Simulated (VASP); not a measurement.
Wanted: the native input for a VASP 6.6.1 run.

```yaml
Task: single point
Functional: PBE
Potentials_or_basis: VASP PAW PBE potentials, release 64 (Al, W_sv)
Cutoff: 520 eV
k_mesh: 14 × 14 × 14
Occupations: gaussian, width 0.1 eV
Spin: no spin polarisation
Dipole_correction: no
Further_INCAR_settings: ALGO = Fast; EDIFF = 1e-07; NBANDS = 20
```

The structure of Al3W lies in POSCAR:

```
Al3W
1.0
   -2.0525372647      2.0525372647      4.1110882349
    2.0525372647     -2.0525372647      4.1110882349
    2.0525372647      2.0525372647     -4.1110882349
Al W
3 1
Direct
    0.7500000000      0.2500000000      0.5000000000
    0.2500000000      0.7500000000      0.5000000000
    0.5000000000      0.5000000000      0.0000000000
    0.0000000000      0.0000000000      0.0000000000
```

The cell comes from a database or a generator and needn't be the stable form of this composition.

The cell isn't the ideal one: Au replaced by W, lengths x 1.031, strained and moved within the space group.

The input as run:

INCAR

```
SYSTEM = Al3W
PREC     = Accurate       ! precision mode
ENCUT    = 520            ! plane-wave cutoff, eV
EDIFF    = 1E-7           ! SCF threshold, eV
ISMEAR   = 0              ! smearing method
SIGMA    = 0.1            ! smearing width, eV
LREAL    = .False.        ! projectors in reciprocal space
LASPH    = .True.         ! aspherical terms in the spheres
NELM     = 100            ! most SCF steps
ALGO     = Fast           ! electronic algorithm
ISIF     = 2              ! what is computed and relaxed
LWAVE    = .False.        ! write WAVECAR
LCHARG   = .False.        ! write CHGCAR
GGA      = PE             ! functional
NBANDS   = 20             ! bands
```

KPOINTS

```
Automatic mesh
0
Gamma
  14 14 14
  0 0 0
```

Potentials or basis: VASP PAW PBE potentials, release 64 (Al, W_sv).

Run with:

```console
$ cat potpaw_PBE.64/Al/POTCAR potpaw_PBE.64/W_sv/POTCAR > POTCAR
$ mpirun -np 1 vasp_std > vasp.out
```

It gave:

```
Pressure               : -14.0 GPa
Band gap on the k mesh : none (metal or under the smearing width)
```

It took 3.6 min on 1 thread of Intel(R) Xeon(R) 6975P-C (Granite Rapids), with other jobs on the host, peak memory 0.47 GiB.
